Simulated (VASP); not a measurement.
Here is a VASP 6.6.1 calculation.

POSCAR

```
SiOs
1.0
    3.1646372668      0.0000000000      0.0000000000
    0.0000000000      3.1646372668      0.0000000000
    0.0000000000      0.0000000000      3.1646372668
Os Si
1 1
Direct
    0.0000000000      0.0000000000      0.0000000000
    0.5000000000      0.5000000000      0.5000000000
```

The input INCAR.step1:

```
PREC = Accurate ; ENCUT = 520
EDIFF = 1E-5 ; ISMEAR = -1
SIGMA = 0.02 ; LREAL = F
LASPH = T ; NELM = 60
ALGO = Normal ; ISIF = 2
LWAVE = T ; NBANDS = 13
GGA = PE
```

The input INCAR.step2:

```
PREC = Accurate ; ENCUT = 520
EDIFF = 1E-7 ; ISMEAR = -1
SIGMA = 0.02 ; LREAL = F
LASPH = T ; NELM = 60
ALGO = Normal ; ISIF = 2
LWAVE = F ; LCHARG = T
METAGGA = R2SCAN ; LHFCALC = T
AEXX = 0.1 ; LMIXTAU = T
PRECFOCK = Normal ; LUSE_VDW = T
IVDW_NL = 2 ; BPARAM = 11.95
CPARAM = 0.0093 ; LELF = T
LVHAR = T ; NBANDS = 13
ISTART = 1
```

KPOINTS

```
Automatic mesh
0
Gamma
  5 5 5
```

Potentials or basis: VASP PAW PBE potentials, release 64 (Os, Si).

Launch:

```sh
$ cat potpaw_PBE.64/Os/POTCAR potpaw_PBE.64/Si/POTCAR > POTCAR
$ cp INCAR.step1 INCAR
$ mpirun -np 1 vasp_std > vasp.out
$ cp INCAR.step2 INCAR
$ mpirun -np 1 vasp_std > vasp.out
```

Task: Predict the pressure.

Result: -46.0 GPa.

Task: Predict the band gap on the k mesh.

Result: 0.24 eV, direct.

Caveat: the PAW data sets were made with another functional, which shifts forces and pressure a little; spin-orbit coupling is left out, which moves the levels of the heavy elements; an odd mesh through Γ misses points on the zone boundary, where band edges often lie.

The VASP run behind this (2 atoms in its input) took 13 min of wall time on one MPI rank of Intel Xeon Platinum 8488C (Sapphire Rapids). The host was shared, so the time is rough.
